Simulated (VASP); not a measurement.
# AlRh (Pm-3m) in VASP: single point with r2SCAN

Aim: the single point of AlRh with r2SCAN.

All numbers are computed with VASP 6.6.1; they aren't measurements. Logs are shortened: lines on timing, memory, paths and dates and some standing lists are left out, and cuts for length are marked.

## (1) The cell of the first run

The structure is cubic, space group Pm-3m (No. 221). The conventional cell has a = 2.977 Å, b = 2.977 Å, c = 2.977 Å, α = 90.00°, β = 90.00°, γ = 90.00°. Within 3.4 Å of Al (site symmetry m-3m) lie 8 Rh at 2.58 Å and 6 Al at 2.98 Å. Within 3.4 Å of Rh (site symmetry m-3m) lie 8 Al at 2.58 Å and 6 Rh at 2.98 Å.

## (2) Single point, r2SCAN

POSCAR reads:

```
AlRh
1.0
    2.9773220000      0.0000000000      0.0000000000
    0.0000000000      2.9773220000      0.0000000000
    0.0000000000      0.0000000000      2.9773220000
Al Rh
1 1
Direct
    0.0000000000      0.0000000000      0.0000000000
    0.5000000000      0.5000000000      0.5000000000
```

INCAR.step1 reads:

```
SYSTEM = AlRh
PREC     = Accurate       ! precision mode
ENCUT    = 520            ! plane-wave cutoff, eV
ISMEAR   = 1              ! smearing method
SIGMA    = 0.15           ! smearing width, eV
LREAL    = .False.        ! projectors in reciprocal space
LASPH    = .True.         ! aspherical terms in the spheres
NELM     = 100            ! most SCF steps
NBANDS   = 16             ! bands
GGA      = PE             ! functional
ALGO     = Normal         ! electronic algorithm
EDIFF    = 1E-4           ! SCF threshold, eV
LWAVE    = .True.         ! write WAVECAR
LCHARG   = .False.        ! write CHGCAR
```

INCAR.step2 reads:

```
SYSTEM = AlRh
PREC     = Accurate       ! precision mode
ENCUT    = 520            ! plane-wave cutoff, eV
EDIFF    = 1E-6           ! SCF threshold, eV
ISMEAR   = 1              ! smearing method
SIGMA    = 0.15           ! smearing width, eV
LREAL    = .False.        ! projectors in reciprocal space
LASPH    = .True.         ! aspherical terms in the spheres
NELM     = 100            ! most SCF steps
ALGO     = Normal         ! electronic algorithm
ISIF     = 2              ! what is computed and relaxed
LWAVE    = .False.        ! write WAVECAR
LCHARG   = .False.        ! write CHGCAR
METAGGA  = R2SCAN         ! meta-GGA
LMIXTAU  = .True.       
NBANDS   = 16             ! bands
ISTART   = 1
```

KPOINTS reads:

```
Automatic mesh
0
Gamma
  10 10 10
  0 0 0
```

Potentials or basis: VASP PAW PBE potentials, release 64 (Al, Rh_pv).

The run is started by

```console
cat potpaw_PBE.64/Al/POTCAR potpaw_PBE.64/Rh_pv/POTCAR > POTCAR
cp INCAR.step1 INCAR
mpirun -np 1 vasp_std > vasp.out
cp INCAR.step2 INCAR
mpirun -np 1 vasp_std > vasp.out
```

OUTCAR:

```text
SYSTEM = AlRh
   PREC = Accurate
   ENCUT = 520
   EDIFF = 1E-6
   ISMEAR = 1
   LREAL = .False.
   LASPH = .True.
   NELM = 100
   ISIF = 2
   METAGGA = R2SCAN
   ISTART = 1

 ion  position               nearest neighbor table
   1  0.000  0.000  0.000-   2 2.58   2 2.58   2 2.58   2 2.58   2 2.58   2 2.58   2 2.58   2 2.58

   2  0.500  0.500  0.500-   1 2.58   1 2.58   1 2.58   1 2.58   1 2.58   1 2.58   1 2.58   1 2.58

  LATTYP: Found a simple cubic cell.
 ALAT       =     2.9773220000

  Lattice vectors:

 A1 = (   2.9773220000,   0.0000000000,   0.0000000000)
 A2 = (   0.0000000000,   2.9773220000,   0.0000000000)
 A3 = (   0.0000000000,   0.0000000000,   2.9773220000)

Analysis of symmetry for initial positions (statically):
=====================================================================
 Subroutine PRICEL returns:
 Original cell was already a primitive cell.

 Routine SETGRP: Setting up the symmetry group for a
 simple cubic supercell.

 Subroutine GETGRP returns: Found 48 space group operations
 (whereof 48 operations were pure point group operations)
 out of a pool of 48 trial point group operations.

The static configuration has the point symmetry O_h .

Analysis of symmetry for dynamics (positions and initial velocities):
=====================================================================
 Subroutine PRICEL returns:
 Original cell was already a primitive cell.

 Routine SETGRP: Setting up the symmetry group for a
 simple cubic supercell.

 Subroutine GETGRP returns: Found 48 space group operations
 (whereof 48 operations were pure point group operations)
 out of a pool of 48 trial point group operations.

The dynamic configuration has the point symmetry O_h .

 Subroutine INISYM returns: Found 48 space group operations
 (whereof 48 operations are pure point group operations),
 and found     1 'primitive' translations

----------------------------------------------------------------------------------------

                                     Primitive cell

  volume of cell :      26.3923

  direct lattice vectors                    reciprocal lattice vectors
     2.977322000  0.000000000  0.000000000     0.335872304  0.000000000  0.000000000
     0.000000000  2.977322000  0.000000000     0.000000000  0.335872304  0.000000000
     0.000000000  0.000000000  2.977322000     0.000000000  0.000000000  0.335872304

  length of vectors
     2.977322000  2.977322000  2.977322000     0.335872304  0.335872304  0.335872304

  position of ions in fractional coordinates (direct lattice)
     0.000000000  0.000000000  0.000000000
     0.500000000  0.500000000  0.500000000

  ion indices of the primitive-cell ions
   primitive index   ion index
                 1           1
                 2           2

----------------------------------------------------------------------------------------

 KPOINTS: Automatic mesh

Automatic generation of k-mesh.
 Grid dimensions read from file:
 generate k-points for:   10   10   10

 Generating k-lattice:

  Cartesian coordinates                     Fractional coordinates (reciprocal lattice)
     0.033587230  0.000000000  0.000000000     0.100000000  0.000000000  0.000000000
     0.000000000  0.033587230  0.000000000     0.000000000  0.100000000  0.000000000
     0.000000000  0.000000000  0.033587230     0.000000000  0.000000000  0.100000000

  Length of vectors
     0.033587230  0.033587230  0.033587230

  Shift w.r.t. Gamma in fractional coordinates (k-lattice)
     0.000000000  0.000000000  0.000000000

 Subroutine IBZKPT returns following result:
 ===========================================

 Found     56 irreducible k-points:

 Following reciprocal coordinates:
            Coordinates               Weight
  0.000000  0.000000  0.000000      1.000000
  0.100000  0.000000  0.000000      6.000000
  0.200000  0.000000  0.000000      6.000000
  0.300000  0.000000  0.000000      6.000000
  0.400000  0.000000  0.000000      6.000000
  0.500000  0.000000  0.000000      3.000000
[... 16 lines left out ...]
  0.200000  0.100000  0.100000     24.000000
  0.300000  0.100000  0.100000     24.000000
 [... further k-points ...]
   k-points           NKPTS =     56   k-points in BZ     NKDIM =     56   number of bands    NBANDS=     16
   number of dos      NEDOS =    301   number of ions     NIONS =      2
   total plane-waves  NPLWV =  13824
   dimension x,y,z NGX =    24 NGY =   24 NGZ =   24
   dimension x,y,z NGXF=    48 NGYF=   48 NGZF=   48
   ions per type =               1   1
   NGX,Y,Z   is equivalent  to a cutoff of  13.40, 13.40, 13.40 a.u.
   NGXF,Y,Z  is equivalent  to a cutoff of  26.80, 26.80, 26.80 a.u.
 SYSTEM =  AlRh
   PREC   = accura    normal or accurate (medium, high low for compatibility)
   ISTART =      1    job   : 0-new  1-cont  2-samecut
   ICHARG =      0    charge: 1-file 2-atom 10-const
   ISPIN  =      1    spin polarized calculation?
   LNONCOLLINEAR =      F non collinear calculations
   LSORBIT =      F    spin-orbit coupling
   LASPH  =      T    aspherical Exc in radial PAW
   ENCUT  =  520.0 eV  38.22 Ry    6.18 a.u.   5.54  5.54  5.54*2*pi/ulx,y,z
   NELM   =    100;   NELMIN=  2; NELMDL=  0     # of ELM steps
   EDIFF  = 0.1E-05   stopping-criterion for ELM
   LREAL  =      F    real-space projection
   EDIFFG = 0.1E-04   stopping-criterion for IOM
   NSW    =      0    number of steps for IOM
   IBRION =     -1    ionic relax: 0-MD 1-quasi-New 2-CG
   NFREE  =      0    steps in history (QN), initial steepest desc. (CG)
   ISIF   =      2    stress and relaxation
   ISYM   =      2    0-nonsym 1-usesym 2-fastsym
   POTIM  = 0.5000    time-step for ionic-motion
   TEBEG  =    0.0;   TEEND  =   0.0 temperature during run
   PSTRESS=    0.0 pullay stress
   NELECT =      18.0000    total number of electrons
   NUPDOWN=      -1.0000    fix difference up-down
   EMIN   =  10.00;   EMAX   =-10.00  energy-range for DOS
   EFERMI =   0.00;   METHOD = LEGACY
   ISMEAR =     1;   SIGMA  =   0.15  broadening in eV -4-tet -1-fermi 0-gaus
   EFERMI_NEDOS =   21; number of points for ismear=-14 and -15
   IALGO  =     38    algorithm
   IMIX   =      4    mixing-type and parameters
     AMIX     =   0.40;   BMIX     =  1.00
     AMIX_MAG =   1.60;   BMIX_MAG =  1.00
  volume/ion in A,a.u.               =      13.20        89.05
  Fermi-wavevector in a.u.,A,eV,Ry     =   1.441031  2.723153 28.253438  2.076569
  Thomas-Fermi vector in A             =   2.559708
   LORBIT       =      0    0 simple, 1 ext, 2 COOP (PROOUT), +10 PAW based schemes
   METAGGA = R2SCAN    functional components
   LHFCALC =     F    Hartree Fock is set to
   AEXX    =    0.0000 exact exchange contribution
   IVDW    =     0    specifies the selected vdW correction
   LEPSILON=     F    determine dielectric tensor
   LRPA    =     F    only Hartree local field effects (RPA)
 non-spin polarized calculation
 Methfessel and Paxton  Order N= 1 SIGMA  =   0.15
  energy-cutoff  :      520.00
  volume of cell :       26.39
 maximum number of plane-waves:       739
 NGX is ok and might be reduce to    24
   NGX = 11   NGY = 11   NGZ = 11

 number of electron      17.9999996 magnetization

 Free energy of the ion-electron system (eV)
  ---------------------------------------------------
  ext. energy  EPLUGINS =         0.00000000
  ---------------------------------------------------
  free energy    TOTEN  =       -33.22338331 eV

  energy without entropy =      -33.22482592  energy(sigma->0) =      -33.22386418

 E-fermi :  11.6515     XC(G=0): -13.6913

 val. band max:       11.5278122324   @ k =   0.5000   0.3000   0.3000
 cond. band min:      11.6807753233   @ k =   0.4000   0.4000   0.0000
 fundamental gap:      0.1529630909
 Fermi energy:        11.6514548037

 k-point     1 :       0.0000    0.0000    0.0000
  band No.  band energies     occupation
      1     -36.6566      2.00000
      2     -36.6566      2.00000
      3     -36.6566      2.00000
      4       0.1717      2.00000
      5       6.3909      2.00000
      6       6.3909      2.00000
[... 8 lines left out ...]
     15      26.7379      0.00000
     16      29.5384      0.00000

 k-point     2 :       0.1000    0.0000    0.0000
  band No.  band energies     occupation
      1     -36.6725      2.00000
      2     -36.6553      2.00000
      3     -36.6553      2.00000
      4       0.3721      2.00000
      5       6.4538      2.00000
      6       6.4553      2.00000
[... 8 lines left out ...]
     15      27.3671      0.00000
     16      29.5394      0.00000

 k-point     3 :       0.2000    0.0000    0.0000
  band No.  band energies     occupation
      1     -36.7139      2.00000
      2     -36.6518      2.00000
      3     -36.6518      2.00000
      4       0.9569      2.00000
      5       6.5465      2.00000
      6       6.6309      2.00000
[... 8 lines left out ...]
     15      28.8703      0.00000
     16      28.8703      0.00000

 k-point     4 :       0.3000    0.0000    0.0000
  band No.  band energies     occupation
      1     -36.7647      2.00000
      2     -36.6475      2.00000
      3     -36.6475      2.00000
      4       1.8777      2.00000
      5       6.3723      2.00000
      6       6.8634      2.00000
[... 8 lines left out ...]
     15      26.8622      0.00000
     16      26.8622      0.00000
[... 324 lines left out ...]
 k-point    22 :       0.1000    0.1000    0.1000
  band No.  band energies     occupation
      1     -36.6709      2.00000
      2     -36.6691      2.00000
      3     -36.6691      2.00000
      4       0.7645      2.00000
      5       6.5903      2.00000
      6       6.5903      2.00000
[... 8 lines left out ...]
     15      28.3623      0.00000
     16      29.6885      0.00000

 k-point    23 :       0.2000    0.1000    0.1000
  band No.  band energies     occupation
      1     -36.7108      2.00000
      2     -36.6666      2.00000
      3     -36.6656      2.00000
      4       1.3307      2.00000
      5       6.7104      2.00000
      6       6.7583      2.00000
[... 8 lines left out ...]
     15      27.6254      0.00000
     16      28.2606      0.00000

 k-point    24 :       0.3000    0.1000    0.1000
  band No.  band energies     occupation
      1     -36.7613      2.00000
      2     -36.6620      2.00000
      3     -36.6611      2.00000
      4       2.2163      2.00000
      5       6.5012      2.00000
      6       6.9909      2.00000
[... 8 lines left out ...]
     15      25.8916      0.00000
     16      26.7741      0.00000

 [... further k-points ...]

------------------------ aborting loop because EDIFF is reached ----------------------------------------

  FORCE on cell =-STRESS in cart. coord.  units (eV):
  Direction    XX          YY          ZZ          XY          YZ          ZX
  --------------------------------------------------------------------------------------
  -------------------------------------------------------------------------------------
  Total        0.0152847      0.0152847      0.0152847      0.0000000     -0.0000000     -0.0000000
  in kB        0.9278740      0.9278740      0.9278740      0.0000000     -0.0000000     -0.0000000
  external PRESSURE =       0.9278740 kB  Pullay stress =       0.0000000 kB

 VOLUME and BASIS-vectors are now :
 -----------------------------------------------------------------------------
  energy-cutoff  :      520.00
  volume of cell :       26.39
      direct lattice vectors                 reciprocal lattice vectors
     2.977322000  0.000000000  0.000000000     0.335872304  0.000000000  0.000000000
     0.000000000  2.977322000  0.000000000     0.000000000  0.335872304  0.000000000
     0.000000000  0.000000000  2.977322000     0.000000000  0.000000000  0.335872304

 POSITION                                       TOTAL-FORCE (eV/Angst)
 -----------------------------------------------------------------------------------
      0.00000      0.00000      0.00000         0.000000      0.000000      0.000000
      1.48866      1.48866      1.48866         0.000000      0.000000      0.000000
 -----------------------------------------------------------------------------------
    total drift:                                0.000000     -0.000000     -0.000000

  FREE ENERGIE OF THE ION-ELECTRON SYSTEM (eV)
  ---------------------------------------------------
  free  energy   TOTEN  =       -33.2233833067 eV

  energy  without entropy=      -33.2248259192  energy(sigma->0) =      -33.22386418
```

Wall time 31 s (1 thread of Intel Xeon Platinum 8488C (Sapphire Rapids), shared host); peak memory 0.15 GiB.

What came out:

* Free energy: -33.2234 eV
* Pressure: 0.1 GPa
* Band gap on the k mesh: zero (band 9 reaches 13.94 eV, above the bottom of band 10 at 11.06 eV)

Caveat: the PAW data sets were made with another functional, which shifts forces and pressure a little.
